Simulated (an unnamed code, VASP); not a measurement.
**Cu3Pd in two plane-wave programs**

One calculation is typed for both programs; each brings its own data sets. How far apart do they land? The cell is taken from a series of runs on this material, whose earlier steps may have relaxed, scaled, displaced or heated it; both programs get it as it stands.

Method: plane waves, with VASP 6.6.1 beside it; LDA, in the unnamed code.

### Step 1. The structure

It takes space group P4/mmm (No. 123, tetragonal). The conventional cell has a = 3.614 Å, b = 3.614 Å, c = 3.604 Å, α = 90.00°, β = 90.00°, γ = 90.00°. Cu has 8 Cu at 2.55 to 2.56 Å and 4 Pd at 2.55 Å nearest. Nearest to Cu lie 8 Cu at 2.55 Å and 4 Pd at 2.56 Å. Pd has 12 Cu at 2.55 to 2.56 Å nearest. Farther neighbours are not listed.

Coordinates:

```cif
data_structure
_symmetry_space_group_name_H-M 'P4/mmm'
_symmetry_Int_Tables_number 123
_cell_length_a 3.6139
_cell_length_b 3.6139
_cell_length_c 3.6038
_cell_angle_alpha 90.000
_cell_angle_beta 90.000
_cell_angle_gamma 90.000
_cell_volume 47.07
loop_
_atom_site_label
_atom_site_type_symbol
_atom_site_symmetry_multiplicity
_atom_site_Wyckoff_symbol
_atom_site_fract_x
_atom_site_fract_y
_atom_site_fract_z
_atom_site_occupancy
Cu1 Cu 2 e 0.00000 0.50000 0.50000 1
Cu2 Cu 1 c 0.50000 0.50000 0.00000 1
Pd1 Pd 1 a 0.00000 0.00000 0.00000 1
```

### Step 2. The unnamed code: relaxation of cell and atoms, LDA

The unnamed code runs on its default PAW (the set named soft_2) files.

The relaxed volume is the usual yardstick between codes: in a stiff, nearly cubic crystal its relative difference is about their pressure difference at one cell divided by the bulk modulus.

input.yaml

```yaml
crystal:
  lattice:
    - [3.6139056649, 0.0, 0.0]
    - [0.0, 3.6139056649, 0.0]
    - [0.0, 0.0, 3.6038107768]
  atoms:
    - { symbol: Cu, position: [0.0, 0.5, 0.5] }
    - { symbol: Cu, position: [0.5, 0.0, 0.5] }
    - { symbol: Cu, position: [0.5, 0.5, 0.0] }
    - { symbol: Pd, position: [0.0, 0.0, 0.0] }
kpoints:
  mp_grid: { grid: [10, 10, 10] }
hamiltonian:
  xc: lda
scf:
  occupations: { method: gaussian, width: 0.1 }
output:
  forces: true
  stress: true
  eigenvalues: true
relax:
  adjacent_minimum: "off"
  f_tol: 0.005
  max_steps: 80
  cell: { stress_tol: 0.05 }
```

Run with:

```
$ dft run input.yaml --threads 2 --pin off --max-ram 5120MiB --backend cpu --events-out ev --progress --plain --runs-dir out
```

Numbers of over 12 decimals in the logs are rounded to 6 here.

What it wrote:

```text
Engine: dft, aarch64-unknown-linux-gnu
Pseudopotentials: kind: paw
Pseudopotential: Cu, paw, valence charge 19, recommended cutoff 420 eV (normal), Cu.paw
Pseudopotential: Pd, paw, valence charge 18, recommended cutoff 420 eV (normal), Pd.paw
Functional definition: SPW92
  exchange = slater_x
  correlation = pw_c
Crystal: 4 atoms, lattice volume = 47.067 Å³
Basis set: ecut = 420 eV, 925 PW (Γ)
Bands: 45, of which v1, the nominal top of the filled ones, is band 38 counted from 1 (37 counted from 0)
Symmetry: 16 space group operations
Space group: P4/mmm (ITA 123), of the structure as read, at distance tolerance 3.6e-5 Å
k-points: 126 of 1000
Non-local potential: Cu, projectors of the file, l = 0: 3, l = 1: 2, l = 2: 3, l = 3: 1
Non-local potential: Pd, projectors of the file, l = 0: 2, l = 1: 2, l = 2: 2, l = 3: 1
PAW form: soft (Blöchl's): semilocal exchange-correlation on the pseudo side does not see the compensation charge
PAW frozen core: Cu, regenerated for the run's functional, and the local potential with it (the file was generated under x = pbe(κ = 0.804, μ = 0.219515), c = pbe(β = 0.066725))
PAW frozen core: Pd, regenerated for the run's functional, and the local potential with it (the file was generated under x = pbe(κ = 0.804, μ = 0.219515), c = pbe(β = 0.066725))
PAW one-centre angular grid: Cu, 590 points (default); XC on 64 Gauss nodes
PAW one-centre angular grid: Pd, 590 points (default); XC on 64 Gauss nodes
Initial density: superposition of atomic densities (neutral atoms: chi_scale 0, normalization atom), corrected by the library's trained network
Initial wavefunctions: pseudopotential atomic-orbital guess
Functional: x = slater, c = lda
SCF iter   1: F=—  HF=-26512.154094 eV  |F-HF|=—  |Δ(HF+E_count)|=         —  Δρ=1.99e-2  dr2=8.84e-2  ethr=1.77e-3  ⟨swp⟩=5.8  Hψ=21261  notcnv=0  defer=47
preconditioner: auto → Kerker (q_TF=auto, 2.949 Å⁻¹)  [metal: Δε(μ)=0.003 eV  Ē_g=10.244 eV  σ=0.100 eV  W_gap=0.02  n_scr=18 (ndim 8)  ℏωp=35.5 eV  f_vac=0.000  D(μ)=1.24/eV (n_scr^D=6)]
SCF iter   2: F=—  HF=-26512.130424 eV  |F-HF|=—  |Δ(HF+E_count)|=   2.37e-2  Δρ=3.76e-3  dr2=5.89e-3  ethr=1.18e-4  ⟨swp⟩=2.0  Hψ=10076  notcnv=0  defer=249
SCF iter   3: F=—  HF=-26512.129133 eV  |F-HF|=—  |Δ(HF+E_count)|=   1.29e-3  Δρ=2.40e-3  dr2=1.49e-3  ethr=7.86e-6  ⟨swp⟩=1.9  Hψ=6739  notcnv=0  defer=249
SCF iter   4: F=—  HF=-26512.128708 eV  |F-HF|=—  |Δ(HF+E_count)|=   4.24e-4  Δρ=2.12e-4  dr2=1.69e-5  ethr=1.98e-6  ⟨swp⟩=2.1  Hψ=6804  notcnv=0  defer=249
SCF iter   5: F=—  HF=-26512.128718 eV  |F-HF|=—  |Δ(HF+E_count)|=   9.62e-6  Δρ=1.29e-4  dr2=9.62e-6  ethr=2.25e-8  ⟨swp⟩=2.0  Hψ=8174  notcnv=0  defer=249
SCF iter   6: F=—  HF=-26512.128716 eV  |F-HF|=—  |Δ(HF+E_count)|=   1.56e-6  Δρ=4.23e-5  dr2=1.42e-6  ethr=1.28e-8  ⟨swp⟩=2.3  Hψ=8466  notcnv=0  defer=249
SCF iter   7: F=-26512.128716 eV  HF=-26512.128716 eV  |F-HF|=4.58e-8  |Δ(HF+E_count)|=   2.40e-7  Δρ=1.11e-5  dr2=6.94e-8  ethr=1.33e-10  ⟨swp⟩=7.0  Hψ=25376  notcnv=0
SCF 1 converged in 7 iterations: F = -26512.128716 eV  dr2 = 6.94e-8
  greatest PAW one-centre occupation: 1.000 electrons in one spin orbital (limit 2), on the Cu atom at site 1 (counted from 0), in its partial waves of l = 0
relax step   1: F+E_penalty+E_count = -26512.12871631 eV  Δ(F+E_penalty+E_count) = +0.000e0 eV  max|allowed force component| = 3.363e-29 eV/Å  Δτ_max = 0.0000 Å  P = +0.180 GPa  Ω = 47.067 Å³  (7 SCF iters, dr2 threshold 1.00e-7 eV, accepted)
[...]
relax step   3: F+E_penalty+E_count = -26512.12876681 eV  Δ(F+E_penalty+E_count) = -2.015e-5 eV  max|allowed force component| = 1.282e-29 eV/Å  Δτ_max = 0.0000 Å  P = -0.032 GPa  Ω = 47.117 Å³  energy of the carried Pulay correction = -2.861e-5 eV  (6 SCF iters, dr2 threshold 6.59e-8 eV, accepted)
[...]
relax step   4: F+E_penalty+E_count = -26512.12878965 eV  Δ(F+E_penalty+E_count) = -2.285e-5 eV  max|allowed force component| = 1.262e-29 eV/Å  Δτ_max = 0.0000 Å  P = -0.032 GPa  Ω = 47.117 Å³  stress off target by 4.72e-2 GPa  SCF on the basis re-selected at this cell (its energy is not comparable with the rows above)  (8 SCF iters)
basis re-selected at this cell: Δ(F+E_penalty+E_count) = -2.285e-5 eV, ΔP = +0.000 GPa vs the last step (what re-selecting the basis moved, of the pressure what is left beyond the Pulay correction that the steps carried, after the strain that the cell walked since its last selection, with what the two solves' SCF thresholds leave and, on support functions, any second-order correction that the steps lacked; it is no m [...]
SCF converged after 8 iterations
Free energy (F): -26512.128790 eV
Harris-Foulkes:  -26512.128790 eV  (|F-HF|=7.28e-12)
Internal energy: -26512.122662 eV  (E = F + TS)
E sigma→0 (E₀):  -26512.125726 eV
Entropy (-TS):   -0.006127 eV (-1.532 meV/atom)
Fermi energy:    18.568841 eV
--- Per-component energies (eV) ---
  E_band       = -1115.874782
  E_kinetic    = 1420.251417
  E_local      = -13596.994667  (includes V_loc(G=0)·N_el)
  E_nonlocal   = 1406.995130
  E_hartree    = 5952.722918
  E_xc         = -437.612873
  E_vxc        = -561.455573  (∫ρ·V_xc dr)
  E_paw        = -8403.743267  (= ΣΔE_a)
  E_vpaw       = -1690.117779  (= ΣTr[D̂ρ^β])
  E_aug_tail   = 0.000841  (compensation charges beyond the density's cutoff)
  E_ewald      = -12855.771875
  E_core_change = 2.029714  (= ΣΔE_core)
  E_smearing   = -0.006127  (= −TS)
  E_closure    = 0.000000  (closes the sum)
  Σ components = -26512.128790   (vs F -26512.128790, Δ=0.00e0)
--- Forces (eV/Å), atoms counted from 1 ---
  atom   1  Cu     0.00000000     0.00000000     0.00000000
  atom   2  Cu    -0.00000000    -0.00000000     0.00000000
  atom   3  Cu     0.00000000     0.00000000     0.00000000
  atom   4  Pd     0.00000000     0.00000000     0.00000000
  max |Σ_I F_I| component: 1.10e-29 eV/Å
--- Stress (GPa, compression-positive) ---
       -0.047157       0.000000       0.000000
        0.000000      -0.047157       0.000000
        0.000000       0.000000      -0.002044
  P = ⅓ Tr σ = -0.0321 GPa (-0.321 kbar)
--- Band table (eV; the first three rows and the last of 126) ---
  k-point 0: bands = [... 34 lower, 18.2047, 18.2077, 18.2077, 20.6008, 20.6008, 20.6134, 27.3120, 27.4288, ... 3 higher]
  k-point 1: bands = [... 34 lower, 17.9601, 17.9601, 18.2018, 20.0000, 21.0324, 21.0324, 27.3611, 27.3928, ... 3 higher]
  k-point 2: bands = [... 34 lower, 17.5613, 17.5934, 18.1946, 18.7567, 21.9951, 21.9951, 27.2899, 27.4007, ... 3 higher]
  k-point 125: bands = [... 34 lower, 17.6796, 17.8278, 17.8303, 18.2889, 18.2889, 18.2900, 23.8382, 23.8410, ... 3 higher]
--- Relaxed structure (3 steps of the walk, 3 accepted, 1 SCFs on fresh bases) ---
  F+E_penalty+E_count = -26512.12878965 eV   max|allowed force component| = 1.262e-29 eV/Å   (the final SCF, on the basis selected at the relaxed cell)
  cell:  # Å, volume = 47.1172 Å³
    - [3.612527, 0, 0.0]
    - [0, 3.612527, 0.0]
    - [0.0, 0.0, 3.610413]
  atoms:
    - { symbol: Cu, position: [0, 0.5, 0.500000] }
    - { symbol: Cu, position: [0.5, 0, 0.500000] }
    - { symbol: Cu, position: [0.5, 0.5, 0.0] }
    - { symbol: Pd, position: [0, 0, 0.0] }
```

Wall time 32 s (2 threads of Arm Neoverse V1, shared host); peak memory 0.48 GiB.

### Step 3. VASP: relaxation of cell and atoms, LDA

The same cell, functional (in two slightly different forms), mesh and smearing now go to VASP, with its own data sets.

Lines of VASP's logs that name or quote its potential files are left out.

INCAR

```
SYSTEM = Cu3Pd
PREC = Accurate
ENCUT = 600
EDIFF = 1E-07
NELM = 120
ISMEAR = 0
SIGMA = 0.1
LREAL = .FALSE.
ALGO = Normal
GGA = CA
NBANDS = 27
LASPH = .TRUE.
LORBIT = 11
LWAVE = .FALSE.
LCHARG = .FALSE.
ISIF = 3
IBRION = 2
NSW = 80
EDIFFG = -0.005
GGA_COMPAT = .FALSE.
NELMIN = 4
KPAR = 2
```

POSCAR

```
Cu3Pd
1.0
    3.6139060000      0.0000000000      0.0000000000
    0.0000000000      3.6139060000      0.0000000000
    0.0000000000      0.0000000000      3.6038110000
Cu Pd
3 1
Direct
    0.0000000000      0.5000000000      0.4999998613
    0.5000000000      0.0000000000      0.4999998613
    0.5000000000      0.5000000000      0.0000000000
    0.0000000000      0.0000000000      0.0000000000
```

KPOINTS

```
Automatic mesh
0
Gamma
10 10 10
0 0 0
```

PAW data sets: Cu and Pd (LDA family, release 64).

Run with:

```
$ mpirun -np 2 vasp_std
```

What it wrote:

```text
[banner, memory and clock lines left out]
running    2 mpi-ranks, on    1 nodes
 distrk:  each k-point on    1 cores,    2 groups
 distr:  one band on    1 cores,    1 groups

 POSCAR found type information on POSCAR CuPd
 POSCAR found :  2 types and       4 ions
 LDA part: xc-table for (Slater(with rela. corr.)+CA(PZ))
 , standard interpolation
 POSCAR, INCAR and KPOINTS ok, starting setup
 FFT: planning ... GRIDC
 FFT: planning ... GRID_SOFT
 FFT: planning ... GRID
 WAVECAR not read
 entering main loop
       N       E                     dE             d eps       ncg     rms          rms(c)
DAV:   1     0.355505511724E+03    0.35551E+03   -0.21194E+04  7196   0.295E+03
DAV:   3    -0.234789729031E+02   -0.33480E+02   -0.31819E+02  7589   0.184E+02
DAV:   4    -0.245433126757E+02   -0.10643E+01   -0.10573E+01  9814   0.385E+01
DAV:   5    -0.245598535035E+02   -0.16541E-01   -0.16536E-01 10314   0.391E+00    0.188E+01
DAV:   6    -0.244467172066E+02    0.11314E+00   -0.44235E+01  7615   0.191E+02    0.129E+01
DAV:   7    -0.211542417146E+02    0.32925E+01   -0.21411E+01  8634   0.108E+02    0.336E+00
DAV:   8    -0.210435667541E+02    0.11067E+00   -0.90313E-01  9659   0.115E+01    0.199E+00
DAV:   9    -0.210160551574E+02    0.27512E-01   -0.11221E-01 10282   0.472E+00    0.550E-01
DAV:  10    -0.210130749324E+02    0.29802E-02   -0.20600E-02 10314   0.328E+00    0.282E-01
DAV:  11    -0.210124141552E+02    0.66078E-03   -0.28545E-03 10761   0.156E+00    0.150E-01
DAV:  12    -0.210121892825E+02    0.22487E-03   -0.12492E-03 10312   0.995E-01    0.437E-02
DAV:  13    -0.210121831692E+02    0.61133E-05   -0.18623E-04 10186   0.231E-01    0.216E-02
DAV:  14    -0.210121773119E+02    0.58573E-05   -0.14174E-05 11321   0.987E-02    0.747E-03
DAV:  15    -0.210121767893E+02    0.52255E-06   -0.63985E-06 10382   0.296E-02    0.220E-03
DAV:  16    -0.210121767433E+02    0.45983E-07   -0.43167E-07  6500   0.879E-03
   1 F= -.21012177E+02 E0= -.21009075E+02  d E =-.210122E+02
[...]
2 F= -.21011965E+02 E0= -.21008806E+02  d E =0.211466E-03
[...]
3 F= -.21012813E+02 E0= -.21009686E+02  d E =-.636188E-03
[...]
4 F= -.21012813E+02 E0= -.21009685E+02  d E =-.635973E-03
[...]
5 F= -.21012832E+02 E0= -.21009703E+02  d E =-.189130E-04
[...]
6 F= -.21012847E+02 E0= -.21009718E+02  d E =-.339726E-04
[...]
7 F= -.21012857E+02 E0= -.21009728E+02  d E =-.442929E-04
 curvature:  -1.66 expect dE=-0.284E-04 dE for cont linesearch -0.110E-05
 ZBRENT: bracketing found
 ZBRENT: interpolating
 opt :   3.3439  next Energy=   -21.012858 (dE=-0.454E-04)
 bond charge predicted
       N       E                     dE             d eps       ncg     rms          rms(c)
DAV:   1    -0.210128787746E+02   -0.21666E-04   -0.97333E-04  7344   0.252E-01    0.324E-02
DAV:   2    -0.210128648983E+02    0.13876E-04   -0.24184E-05 10237   0.165E-01    0.199E-02
DAV:   3    -0.210128605707E+02    0.43275E-05   -0.23553E-05  9172   0.282E-01    0.149E-02
DAV:   4    -0.210128566657E+02    0.39050E-05   -0.11879E-05  9958   0.205E-01    0.214E-03
DAV:   5    -0.210128567883E+02   -0.12258E-06   -0.18834E-06  9179   0.167E-02    0.142E-03
DAV:   6    -0.210128567787E+02    0.96634E-08   -0.25711E-08  3576   0.445E-03
   8 F= -.21012857E+02 E0= -.21009727E+02  d E =-.440627E-04
 curvature:  -1.74 expect dE=-0.943E-06 dE for cont linesearch -0.586E-06
 trial: gam=-0.11395 g(F)=  0.354E-58 g(S)=  0.543E-06 ort = 0.288E-05 (trialstep = 0.138E+01)
 search vector abs. value=  0.206E-06
 reached required accuracy - stopping structural energy minimisation
```

Parts of OUTCAR (step 3):

```text
ion  position               nearest neighbor table
   1  0.000  0.500  0.500-   3 2.55   4 2.55   4 2.55   3 2.55   4 2.55   3 2.55   3 2.55   4 2.55
                             2 2.56   2 2.56   2 2.56   2 2.56
   2  0.500  0.000  0.500-   3 2.55   4 2.55   3 2.55   4 2.55   3 2.55   3 2.55   4 2.55   4 2.55
                             1 2.56   1 2.56   1 2.56   1 2.56
   3  0.500  0.500  0.000-   1 2.55   2 2.55   2 2.55   1 2.55   1 2.55   2 2.55   2 2.55   1 2.55
                             4 2.56   4 2.56   4 2.56   4 2.56
   4  0.000  0.000  0.000-   1 2.55   2 2.55   1 2.55   2 2.55   1 2.55   1 2.55   2 2.55   2 2.55
                             3 2.56   3 2.56   3 2.56   3 2.56

  LATTYP: Found a simple tetragonal cell.
 ALAT       =     3.6139060000
 C/A-ratio  =     0.9972066235

 Subroutine GETGRP returns: Found 16 space group operations
 (whereof 16 operations were pure point group operations)

The static configuration has the point symmetry D_4h.

 Found    126 irreducible k-points:

   k-points           NKPTS =    126   k-points in BZ     NKDIM =    126   number of bands    NBANDS=     27

   dimension x,y,z NGX =    30 NGY =   30 NGZ =   30
   dimension x,y,z NGXF=    60 NGYF=   60 NGZF=   60

   ENCUT  =  600.0 eV  44.10 Ry    6.64 a.u.   7.22  7.22  7.20*2*pi/ulx,y,z

   NELECT =      43.0000    total number of electrons

 k-points in reciprocal lattice and weights: Automatic mesh
   0.00000000  0.00000000  0.00000000       0.001
   0.10000000  0.00000000  0.00000000       0.004
   0.20000000  0.00000000  0.00000000       0.004
   0.30000000  0.00000000  0.00000000       0.004
   0.40000000  0.00000000  0.00000000       0.004
   0.50000000  0.00000000  0.00000000       0.002
   0.10000000  0.10000000  0.00000000       0.004
   0.20000000  0.10000000  0.00000000       0.008
   0.30000000  0.10000000  0.00000000       0.008
[...]
0.50000000  0.40000000  0.50000000       0.004
   0.50000000  0.50000000  0.50000000       0.001

 average (electrostatic) potential at core
       1 -62.9798       2 -62.9798       3 -62.9801       4 -71.9781

 E-fermi :   8.6664

 k-point     1 :       0.0000    0.0000    0.0000
  band No.  band energies     occupation
    ...
     17       7.8230      2.00000
     18       7.8233      2.00000
     19       8.2880      2.00000
     20       8.2892      2.00000
     21       8.2892      2.00000
     22      10.7517      0.00000
     23      10.7517      0.00000
     24      10.7562      0.00000
     25      17.4079      0.00000
     26      17.5521      0.00000
    ...

 k-point     2 :       0.1000    0.0000    0.0000
  band No.  band energies     occupation
    ...
     17       7.7505      2.00000
     18       7.7817      2.00000
     19       8.0457      2.00000
     20       8.0470      2.00000
     21       8.2863      2.00000
     22      10.1376      0.00000
     23      11.1730      0.00000
     24      11.1773      0.00000
     25      17.4696      0.00000
     26      17.5218      0.00000
    ...

 k-point     3 :       0.2000    0.0000    0.0000
  band No.  band energies     occupation
    ...
     17       7.5244      2.00000
     18       7.6463      2.00000
     19       7.6473      2.00000
     20       7.6773      2.00000
     21       8.2788      2.00000
     22       8.8919      0.00143
     23      12.1230      0.00000
     24      12.1270      0.00000
     25      17.4266      0.00000
     26      17.5069      0.00000
    ...

  Total       -0.0045567     -0.0045567      0.0018726      0.0000000      0.0000000     -0.0000000
  in kB       -0.1543765     -0.1543765      0.0634433      0.0000000      0.0000000     -0.0000000
  external PRESSURE =      -0.0817699 kB  Pullay stress =       0.0000000 kB

  energy-cutoff  :      600.00
  volume of cell :       47.29
      direct lattice vectors                 reciprocal lattice vectors
     3.616517747  0.000000000  0.000000000     0.276509081  0.000000000  0.000000000
     0.000000000  3.616517747 -0.000000000    -0.000000000  0.276509081  0.000000000
    -0.000000000 -0.000000000  3.615758578    -0.000000000  0.000000000  0.276567138

 POSITION                                       TOTAL-FORCE (eV/Angst)
 -----------------------------------------------------------------------------------
     -0.00000      1.80826      1.80788        -0.000000      0.000000      0.000000
      1.80826     -0.00000      1.80788        -0.000000      0.000000      0.000000
      1.80826      1.80826      0.00000         0.000000     -0.000000      0.000000
     -0.00000      0.00000      0.00000        -0.000000      0.000000      0.000000
 -----------------------------------------------------------------------------------
    total drift:                                0.000000      0.000000      0.000134

  FREE ENERGIE OF THE ION-ELECTRON SYSTEM (eV)
  ---------------------------------------------------
  free  energy   TOTEN  =       -21.0128567787 eV

  energy  without entropy=      -21.0065975796  energy(sigma->0) =      -21.00972718

 reached required accuracy - stopping structural energy minimisation

 total charge
# of ion       s       p       d       tot
------------------------------------------
    1        0.462   0.404   9.198  10.065
    2        0.462   0.404   9.198  10.065
    3        0.462   0.404   9.198  10.065
    4        0.541   0.582   8.598   9.721
--------------------------------------------------
tot          1.927   1.795  36.192  39.914

[... 3 further parts left out ...]
```

CONTCAR:

```
Cu3Pd
   1.00000000000000
     3.6165177467196989    0.0000000000000000    0.0000000000000000
     0.0000000000000000    3.6165177467196989   -0.0000000000000000
    -0.0000000000000000   -0.0000000000000000    3.6157585781532249
  Cu              Pd
     3     1
Direct
     0.0000000000000000    0.5000000000000000    0.4999998612999974
     0.5000000000000000    0.0000000000000000    0.4999998612999974
     0.5000000000000000    0.5000000000000000    0.0000000000000000
     0.0000000000000000    0.0000000000000000    0.0000000000000000
```

### Step 4. Differences

Known differences besides the potentials themselves: the two LDA forms differ slightly; the data sets hold 75 valence electrons in the unnamed code (on its default PAW (the set named soft_2) files) and 43 in VASP; the cutoff is 420 eV in the unnamed code and 600 eV in VASP; VASP's log shows a relativistic correction to its local exchange, the unnamed code's none; the unnamed code adds a Pulay correction to the stress that steers its cell, VASP none. Total energies have different zeros and are not compared.

The two programs side by side:

| quantity | unnamed code | VASP | difference |
| --- | --- | --- | --- |
| volume (Å³) | 47.12 | 47.29 | -0.37 % |
| edge a after relaxation, in the typed setting (Å) | 3.612 | 3.616 | -0.11 % |
| edge c after relaxation, in the typed setting (Å) | 3.610 | 3.616 | -0.15 % |

### Step 5. What came out

- difference in volume (relaxation of cell and atoms, LDA): -0.37 %

In words: The difference in volume is -0.37 % (relaxation of cell and atoms, LDA), within the 1.2 % picked in this series as the mark of a large difference, as far as the stopping tolerances let one tell. The data sets hold unlike numbers of valence electrons (75 in the unnamed code and 43 in VASP), so part of the differences may come from the potentials. 1 further pair of this series is not shown here. Such differences can come from data sets, numerical settings and the points named under the comparisons, not from the functional's error against experiment.

[Lines on the potential files, build, host, timing and source positions are cut from VASP's logs without a mark.]

[Logs are printed without paths, hosts, clocks, repeated set-up lines and the standing remarks that a program may print on its own settings, such as how far it seeks lower states.]

[Hosts, paths, dates, database ids (printed as entryN), source tags and the programs' standing remarks are cut or masked in the printed files.]

[VASP runs that did not converge can be left out without a line of their own.]
